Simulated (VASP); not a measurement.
# YIr2 (Fd-3m) in VASP: settings compared

One crystal, YIr2, is run at these levels: BLYP, LDA, PBEsol; tasks: single point.

Everything below comes from runs of VASP 6.6.1. Logs are shortened: lines on timing, memory, paths and dates and some standing lists are left out, and cuts for length are marked.

## (1) Starting point

It takes space group Fd-3m (No. 227, cubic). The conventional cell has a = 7.524 Å, b = 7.524 Å, c = 7.524 Å, α = 90.00°, β = 90.00°, γ = 90.00°. Y (site symmetry -43m) is surrounded by 12 Ir at 3.12 Å and 4 Y at 3.26 Å. Ir (site symmetry -3m) has 6 Ir at 2.66 Å as nearest neighbours.

## (2) Single point, BLYP

INCAR reads:

```
SYSTEM = YIr2
  PREC = Accurate
  ENCUT = 520
  EDIFF = 1E-6
  ISMEAR = 1
  SIGMA = 0.1
  LREAL = .False.
  LASPH = .True.
  NELM = 100
  ALGO = Normal
  ISIF = 2
  LWAVE = .False.
  LCHARG = .True.
  GGA = B5
  ALDAX = 1.0
  AGGAX = 1.0
  AGGAC = 1.0
  ALDAC = 0.0
  LELF = .True.
  LVHAR = .True.
  NBANDS = 38
```

KPOINTS reads:

```
regular mesh
0
Gamma
  6 6 6
  0 0 0
```

POSCAR reads:

```
YIr2
1.0
    0.0000000000      3.7620000000      3.7620000000
    3.7620000000      0.0000000000      3.7620000000
    3.7620000000      3.7620000000      0.0000000000
Y Ir
2 4
Direct
    0.0000000000      0.0000000000      0.0000000000
    0.2500000000      0.2500000000      0.2500000000
    0.6250000000      0.6250000000      0.6250000000
    0.1250000000      0.6250000000      0.6250000000
    0.6250000000      0.6250000000      0.1250000000
    0.6250000000      0.1250000000      0.6250000000
```

Potentials or basis: VASP PAW PBE potentials, release 64 (Y_sv, Ir).

Started as:

```
cat potpaw_PBE.64/Y_sv/POTCAR potpaw_PBE.64/Ir/POTCAR > POTCAR
mpirun -np 1 vasp_std > vasp.out
```

OUTCAR:

```text
SYSTEM = YIr2
   PREC = Accurate
   ENCUT = 520
   EDIFF = 1E-6
   ISMEAR = 1
   LREAL = .False.
   LASPH = .True.
   NELM = 100
   ISIF = 2
   GGA = B5

 ion  position               nearest neighbor table
   1  0.000  0.000  0.000-   3 3.12   5 3.12   6 3.12   3 3.12   4 3.12   5 3.12   3 3.12   4 3.12
                             6 3.12   4 3.12   5 3.12   6 3.12   2 3.26   2 3.26   2 3.26   2 3.26
   2  0.250  0.250  0.250-   4 3.12   5 3.12   6 3.12   3 3.12   4 3.12   6 3.12   3 3.12   4 3.12
                             5 3.12   3 3.12   5 3.12   6 3.12   1 3.26   1 3.26   1 3.26   1 3.26
   3  0.625  0.625  0.625-   4 2.66   5 2.66   6 2.66   5 2.66   6 2.66   4 2.66   1 3.12   2 3.12
                             1 3.12   2 3.12   1 3.12   2 3.12
   4  0.125  0.625  0.625-   3 2.66   5 2.66   6 2.66   3 2.66   5 2.66   6 2.66   2 3.12   1 3.12
                             1 3.12   2 3.12   2 3.12   1 3.12
   5  0.625  0.625  0.125-   3 2.66   3 2.66   4 2.66   6 2.66   6 2.66   4 2.66   1 3.12   2 3.12
                             1 3.12   2 3.12   1 3.12   2 3.12
   6  0.625  0.125  0.625-   3 2.66   5 2.66   3 2.66   4 2.66   5 2.66   4 2.66   2 3.12   1 3.12
                             2 3.12   2 3.12   1 3.12   1 3.12

  LATTYP: Found a face centered cubic cell.
 ALAT       =     7.5240000000

  Lattice vectors:

 A1 = (   0.0000000000,   3.7620000000,   3.7620000000)
 A2 = (   3.7620000000,   0.0000000000,   3.7620000000)
 A3 = (   3.7620000000,   3.7620000000,   0.0000000000)

Analysis of symmetry for initial positions (statically):
=====================================================================
 Subroutine PRICEL returns:
 Original cell was already a primitive cell.

 Routine SETGRP: Setting up the symmetry group for a
 face centered cubic supercell.

 Subroutine GETGRP returns: Found 48 space group operations
 (whereof 24 operations were pure point group operations)
 out of a pool of 48 trial point group operations.

The static configuration has the point symmetry T_d .
 The point group associated with its full space group is O_h .

Analysis of symmetry for dynamics (positions and initial velocities):
=====================================================================
 Subroutine PRICEL returns:
 Original cell was already a primitive cell.

 Routine SETGRP: Setting up the symmetry group for a
 face centered cubic supercell.

 Subroutine GETGRP returns: Found 48 space group operations
 (whereof 24 operations were pure point group operations)
 out of a pool of 48 trial point group operations.

The dynamic configuration has the point symmetry T_d .
 The point group associated with its full space group is O_h .

 Subroutine INISYM returns: Found 48 space group operations
 (whereof 24 operations are pure point group operations),
 and found     1 'primitive' translations

----------------------------------------------------------------------------------------

                                     Primitive cell

  volume of cell :     106.4845

  direct lattice vectors                    reciprocal lattice vectors
     0.000000000  3.762000000  3.762000000    -0.132908028  0.132908028  0.132908028
     3.762000000  0.000000000  3.762000000     0.132908028 -0.132908028  0.132908028
     3.762000000  3.762000000  0.000000000     0.132908028  0.132908028 -0.132908028

  length of vectors
     5.320271422  5.320271422  5.320271422     0.230203457  0.230203457  0.230203457

  position of ions in fractional coordinates (direct lattice)
     0.000000000  0.000000000  0.000000000
     0.250000000  0.250000000  0.250000000
     0.625000000  0.625000000  0.625000000
     0.125000000  0.625000000  0.625000000
     0.625000000  0.625000000  0.125000000
     0.625000000  0.125000000  0.625000000

  ion indices of the primitive-cell ions
   primitive index   ion index
                 1           1
                 2           2
                 3           3
                 4           4
                 5           5
                 6           6

----------------------------------------------------------------------------------------

 KPOINTS: regular mesh

Automatic generation of k-mesh.
 Grid dimensions read from file:
 generate k-points for:    6    6    6

 Generating k-lattice:

  Cartesian coordinates                     Fractional coordinates (reciprocal lattice)
    -0.022151338  0.022151338  0.022151338     0.166666667  0.000000000  0.000000000
     0.022151338 -0.022151338  0.022151338     0.000000000  0.166666667  0.000000000
     0.022151338  0.022151338 -0.022151338     0.000000000  0.000000000  0.166666667

  Length of vectors
     0.038367243  0.038367243  0.038367243

  Shift w.r.t. Gamma in fractional coordinates (k-lattice)
     0.000000000  0.000000000  0.000000000

 Subroutine IBZKPT returns following result:
 ===========================================

 Found     16 irreducible k-points:

 Following reciprocal coordinates:
            Coordinates               Weight
  0.000000  0.000000  0.000000      1.000000
  0.166667  0.000000  0.000000      8.000000
  0.333333  0.000000  0.000000      8.000000
  0.500000  0.000000  0.000000      4.000000
  0.166667  0.166667  0.000000      6.000000
  0.333333  0.166667  0.000000     24.000000
[... 8 lines left out ...]
 -0.333333  0.333333  0.166667     24.000000
 -0.333333  0.500000  0.166667     12.000000
   k-points           NKPTS =     16   k-points in BZ     NKDIM =     16   number of bands    NBANDS=     38
   number of dos      NEDOS =    301   number of ions     NIONS =      6
   total plane-waves  NPLWV =  64000
   dimension x,y,z NGX =    40 NGY =   40 NGZ =   40
   dimension x,y,z NGXF=    80 NGYF=   80 NGZF=   80
   ions per type =               2   4
   NGX,Y,Z   is equivalent  to a cutoff of  12.50, 12.50, 12.50 a.u.
   NGXF,Y,Z  is equivalent  to a cutoff of  25.00, 25.00, 25.00 a.u.
 SYSTEM =  YIr2
   PREC   = accura    normal or accurate (medium, high low for compatibility)
   ISTART =      0    job   : 0-new  1-cont  2-samecut
   ICHARG =      2    charge: 1-file 2-atom 10-const
   ISPIN  =      1    spin polarized calculation?
   LNONCOLLINEAR =      F non collinear calculations
   LSORBIT =      F    spin-orbit coupling
   LASPH  =      T    aspherical Exc in radial PAW
   ENCUT  =  520.0 eV  38.22 Ry    6.18 a.u.   9.89  9.89  9.89*2*pi/ulx,y,z
   NELM   =    100;   NELMIN=  2; NELMDL= -5     # of ELM steps
   EDIFF  = 0.1E-05   stopping-criterion for ELM
   LREAL  =      F    real-space projection
   EDIFFG = 0.1E-04   stopping-criterion for IOM
   NSW    =      0    number of steps for IOM
   IBRION =     -1    ionic relax: 0-MD 1-quasi-New 2-CG
   NFREE  =      0    steps in history (QN), initial steepest desc. (CG)
   ISIF   =      2    stress and relaxation
   ISYM   =      2    0-nonsym 1-usesym 2-fastsym
   POTIM  = 0.5000    time-step for ionic-motion
   TEBEG  =    0.0;   TEEND  =   0.0 temperature during run
   PSTRESS=    0.0 pullay stress
   NELECT =      58.0000    total number of electrons
   NUPDOWN=      -1.0000    fix difference up-down
   EMIN   =  10.00;   EMAX   =-10.00  energy-range for DOS
   EFERMI =   0.00;   METHOD = LEGACY
   ISMEAR =     1;   SIGMA  =   0.10  broadening in eV -4-tet -1-fermi 0-gaus
   EFERMI_NEDOS =   21; number of points for ismear=-14 and -15
   IALGO  =     38    algorithm
   IMIX   =      4    mixing-type and parameters
     AMIX     =   0.40;   BMIX     =  1.00
     AMIX_MAG =   1.60;   BMIX_MAG =  1.00
  volume/ion in A,a.u.               =      17.75       119.77
  Fermi-wavevector in a.u.,A,eV,Ry     =   1.336971  2.526509 24.320304  1.787492
  Thomas-Fermi vector in A             =   2.465556
   LORBIT       =      0    0 simple, 1 ext, 2 COOP (PROOUT), +10 PAW based schemes
   GGA     = B5    functional components
   LHFCALC =     F    Hartree Fock is set to
   AEXX    =    0.0000 exact exchange contribution
   IVDW    =     0    specifies the selected vdW correction
   LEPSILON=     F    determine dielectric tensor
   LRPA    =     F    only Hartree local field effects (RPA)
 non-spin polarized calculation
 Methfessel and Paxton  Order N= 1 SIGMA  =   0.10
  energy-cutoff  :      520.00
  volume of cell :      106.48
 maximum number of plane-waves:      2884
   NGX = 19   NGY = 19   NGZ = 19

 number of electron      58.0000002 magnetization

 Free energy of the ion-electron system (eV)
  ---------------------------------------------------
  ext. energy  EPLUGINS =         0.00000000
  ---------------------------------------------------
  free energy    TOTEN  =       -45.90741073 eV

  energy without entropy =      -45.90582123  energy(sigma->0) =      -45.90688090

 E-fermi :   7.8496     XC(G=0): -11.7453

 val. band max:        7.8054025389   @ k =   0.3333   0.1667   0.0000
 cond. band min:       7.8497614749   @ k =   0.3333   0.3333   0.0000
 fundamental gap:      0.0443589360
 Fermi energy:         7.8495795896

 k-point     1 :       0.0000    0.0000    0.0000
  band No.  band energies     occupation
      1     -34.6078      2.00000
      2     -34.4687      2.00000
      3     -14.8692      2.00000
      4     -14.8692      2.00000
      5     -14.8692      2.00000
      6     -14.4954      2.00000
[... 30 lines left out ...]
     37      10.5834      0.00000
     38      10.5834      0.00000

 k-point     2 :       0.1667    0.0000    0.0000
  band No.  band energies     occupation
      1     -34.6006      2.00000
      2     -34.4756      2.00000
      3     -14.8768      2.00000
      4     -14.8768      2.00000
      5     -14.8635      2.00000
      6     -14.5070      2.00000
[... 30 lines left out ...]
     37      10.5494      0.00000
     38      11.2959      0.00000

 k-point     3 :       0.3333    0.0000    0.0000
  band No.  band energies     occupation
      1     -34.5834      2.00000
      2     -34.4925      2.00000
      3     -14.8909      2.00000
      4     -14.8909      2.00000
      5     -14.8701      2.00000
      6     -14.5103      2.00000
[... 30 lines left out ...]
     37      10.7999      0.00000
     38      11.4761      0.00000

 k-point     4 :       0.5000    0.0000    0.0000
  band No.  band energies     occupation
      1     -34.5719      2.00000
      2     -34.5039      2.00000
      3     -14.8974      2.00000
      4     -14.8974      2.00000
      5     -14.8822      2.00000
      6     -14.5022      2.00000
[... 30 lines left out ...]
     37      10.9333      0.00000
     38      10.9333      0.00000
[... 375 lines left out ...]
      4     -14.9181      2.00000
      5     -14.7740      2.00000
      6     -14.5967      2.00000
[... 30 lines left out ...]
     37      10.8730      0.00000
     38      12.0024      0.00000

 k-point    15 :      -0.3333    0.3333    0.1667
  band No.  band energies     occupation
      1     -34.5548      2.00000
      2     -34.5208      2.00000
      3     -14.9601      2.00000
      4     -14.9275      2.00000
      5     -14.7517      2.00000
      6     -14.6160      2.00000
[... 30 lines left out ...]
     37      11.2505      0.00000
     38      11.7259      0.00000

 k-point    16 :      -0.3333    0.5000    0.1667
  band No.  band energies     occupation
      1     -34.5378      2.00000
      2     -34.5378      2.00000
      3     -14.9494      2.00000
      4     -14.9494      2.00000
      5     -14.6852      2.00000
      6     -14.6852      2.00000
[... 30 lines left out ...]
     37      11.7417      0.00000
     38      11.7417      0.00000

------------------------ aborting loop because EDIFF is reached ----------------------------------------

  FORCE on cell =-STRESS in cart. coord.  units (eV):
  Direction    XX          YY          ZZ          XY          YZ          ZX
  --------------------------------------------------------------------------------------
  -------------------------------------------------------------------------------------
  Total        9.9244949      9.9244949      9.9244949     -0.0000000      0.0000000      0.0000000
  in kB      149.3250355    149.3250355    149.3250355     -0.0000000      0.0000000      0.0000000
  external PRESSURE =     149.3250355 kB  Pullay stress =       0.0000000 kB

 VOLUME and BASIS-vectors are now :
 -----------------------------------------------------------------------------
  energy-cutoff  :      520.00
  volume of cell :      106.48
      direct lattice vectors                 reciprocal lattice vectors
     0.000000000  3.762000000  3.762000000    -0.132908028  0.132908028  0.132908028
     3.762000000  0.000000000  3.762000000     0.132908028 -0.132908028  0.132908028
     3.762000000  3.762000000  0.000000000     0.132908028  0.132908028 -0.132908028

 POSITION                                       TOTAL-FORCE (eV/Angst)
 -----------------------------------------------------------------------------------
      0.00000      0.00000      0.00000         0.000000      0.000000      0.000000
      1.88100      1.88100      1.88100        -0.000000     -0.000000     -0.000000
      4.70250      4.70250      4.70250        -0.000000     -0.000000     -0.000000
      4.70250      2.82150      2.82150        -0.000000     -0.000000     -0.000000
      2.82150      2.82150      4.70250        -0.000000     -0.000000     -0.000000
      2.82150      4.70250      2.82150        -0.000000     -0.000000     -0.000000
 -----------------------------------------------------------------------------------
    total drift:                                0.000000      0.000000      0.000000

  FREE ENERGIE OF THE ION-ELECTRON SYSTEM (eV)
  ---------------------------------------------------
  free  energy   TOTEN  =       -45.9074107327 eV

  energy  without entropy=      -45.9058212264  energy(sigma->0) =      -45.90688090
```

Wall time 2.4 min (1 thread of Intel Xeon Platinum 8488C (Sapphire Rapids), shared host); peak memory 0.26 GiB.

Results:

| Quantity | Value |
| --- | --- |
| Free energy | -45.9074 eV |
| Pressure | 14.9 GPa |
| Band gap on the k mesh | none (metal or under the smearing width) |

Caveat: the PAW data sets were made with another functional, which shifts forces and pressure a little. Spin-orbit coupling is left out, which matters for the levels of Ir.

## (3) Single point, LDA

INCAR reads:

```
PREC = Accurate
ENCUT = 520
EDIFF = 1E-6
ISMEAR = 1
SIGMA = 0.1
LREAL = F
LASPH = T
NELM = 60
ALGO = Normal
ISIF = 2
LWAVE = F
LCHARG = F
GGA = CA
NBANDS = 38
```

KPOINTS reads:

```
regular mesh
0
Gamma
  6 6 6
```

POSCAR is that of step 2.

Potentials or basis: VASP PAW LDA potentials, release 64 (Y_sv, Ir).

Started as:

```
cat potpaw_LDA.64/Y_sv/POTCAR potpaw_LDA.64/Ir/POTCAR > POTCAR
mpirun -np 1 vasp_std > vasp.out
```

Wall time 69 s (1 thread of Intel Xeon Platinum 8488C (Sapphire Rapids), shared host); peak memory 0.23 GiB.

It converged, with:

| Item | Value |
| --- | --- |
| Free energy | -60.0692 eV |
| Pressure | -5.9 GPa |
| Band gap on the k mesh | none (metal or under the smearing width) |

Levels at points of the mesh, in eV from the Fermi level:
| k point | band 26 | band 27 | band 28 | band 29 | band 30 | band 31 | band 32 | band 33 |
| --- | --- | --- | --- | --- | --- | --- | --- | --- |
| (0.00, 0.00, 0.00) | -0.61 | -0.60 | -0.60 | 0.07 | 0.07 | 0.07 | 1.20 | 2.30 |
| (0.50, 0.00, 0.00) | -0.79 | -0.75 | -0.25 | -0.25 | 1.11 | 1.11 | 1.17 | 1.66 |
| (0.50, 0.50, 0.00) | -2.43 | -0.62 | -0.62 | -0.50 | -0.50 | 0.63 | 0.63 | 2.52 |

The run has no spin-orbit coupling, so splittings on Ir are missing.

## (4) Single point, PBEsol

INCAR reads:

```
PREC = Accurate
ENCUT = 520
EDIFF = 1E-6
ISMEAR = 1
SIGMA = 0.1
LREAL = False
LASPH = True
NELM = 100
ALGO = Normal
ISIF = 2
LWAVE = False
LCHARG = False
GGA = PS
NBANDS = 38
```

KPOINTS reads:

```
Automatic mesh
0
Gamma
  6 6 6
```

POSCAR is that of step 3.

Potentials or basis: VASP PAW PBE potentials, release 64 (Y_sv, Ir).

Started as:

```
cat potpaw_PBE.64/Y_sv/POTCAR potpaw_PBE.64/Ir/POTCAR > POTCAR
mpirun -np 1 vasp_std > vasp.out
```

It took 83 s on 1 thread of Intel Xeon Platinum 8488C (Sapphire Rapids), shared host; peak memory 0.27 GiB.

Results (log left out):

- Free energy: -57.6985 eV
- Pressure: -2.4 GPa
- Band gap on the k mesh: none (metal or under the smearing width)

Levels at points of the mesh, in eV from the Fermi level:
```csv
k point,band 27,band 28,band 29,band 30,band 31,band 32
"(0.00, 0.00, 0.00)",-0.59,-0.59,0.03,0.03,0.03,1.11
"(0.50, 0.00, 0.00)",-0.74,-0.25,-0.25,1.12,1.12,1.13
"(0.50, 0.50, 0.00)",-0.60,-0.60,-0.49,-0.49,0.64,0.64
```

Caveat: the PAW data sets were made with another functional, which shifts forces and pressure a little. The run has no spin-orbit coupling, so splittings on Ir are missing.

## (5) The runs side by side

| level | potentials or basis | gap on the mesh (eV) | pressure (GPa) |
| --- | --- | --- | --- |
| BLYP | VASP PAW PBE potentials, release 64 (Y_sv, Ir) | none | 14.9 |
| LDA | VASP PAW LDA potentials, release 64 (Y_sv, Ir) | none | -5.9 |
| PBEsol | VASP PAW PBE potentials, release 64 (Y_sv, Ir) | none | -2.4 |

Alike in all rows: task single point; no spin polarisation; cell as given; k mesh 6 × 6 × 6; cutoff (eV) 520; smearing methfessel-paxton 0.1 eV.

Caveats: the PAW data sets were made with another functional, which shifts forces and pressure a little (some runs).

Total energies depend on the potentials used, so only differences within one code and one set of settings carry meaning.
